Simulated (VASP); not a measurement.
Here is a VASP 6.6.1 calculation.

INCAR

```
PREC = Accurate
ENCUT = 520
EDIFF = 1E-7
ISMEAR = -1
SIGMA = 0.05
LREAL = False
LASPH = True
NELM = 100
ALGO = Normal
ISIF = 2
LWAVE = False
LCHARG = False
ISPIN = 2
MAGMOM = 1 1 2 2 2 2 2 2
LORBIT = 11
LMAXMIX = 4
GGA = PE
NBANDS = 55
```

Contents of KPOINTS:

```
regular mesh
0
Gamma
  6 6 7
```

File POSCAR:

```
Co3Mo
1.0
    5.1245000000      0.0000000000      0.0000000000
   -2.5622500000      4.4379471817      0.0000000000
    0.0000000000      0.0000000000      4.1125000000
Mo Co
2 6
Direct
    0.6666666667      0.3333333333      0.7500000000
    0.3333333333      0.6666666667      0.2500000000
    0.6745999999      0.8372999999      0.7500000000
    0.8372999999      0.1627000001      0.2500000000
    0.1627000001      0.3254000001      0.7500000000
    0.3254000001      0.1627000001      0.2500000000
    0.1627000001      0.8372999999      0.7500000000
    0.8372999999      0.6745999999      0.2500000000
```

Potentials or basis: VASP PAW PBE potentials, release 64 (Mo_sv, Co).

Command:

```sh
$ cat potpaw_PBE.64/Mo_sv/POTCAR potpaw_PBE.64/Co/POTCAR > POTCAR
$ mpirun -np 1 vasp_std > vasp.out
```

Problem. What does it give for the site moments?

Solution. Mo -0.20; Co +0.41 μB.

Problem. Estimate the pressure.

Solution. -4.2 GPa.

Problem. Estimate the net moment.

Solution. 1.94 μB per cell.

Problem. Predict the largest force.

Solution. 0.065 eV/Å.

Stress tensor (GPa, compression positive):
```
-3.96  0.00  0.00
 0.00 -3.96  0.00
 0.00  0.00 -4.73
```

The PBE single point behind this (8 atoms in its input) took 10 min (wall time) on one MPI rank of Intel Xeon Platinum 8375C (Ice Lake). The host was shared, so the time is rough.
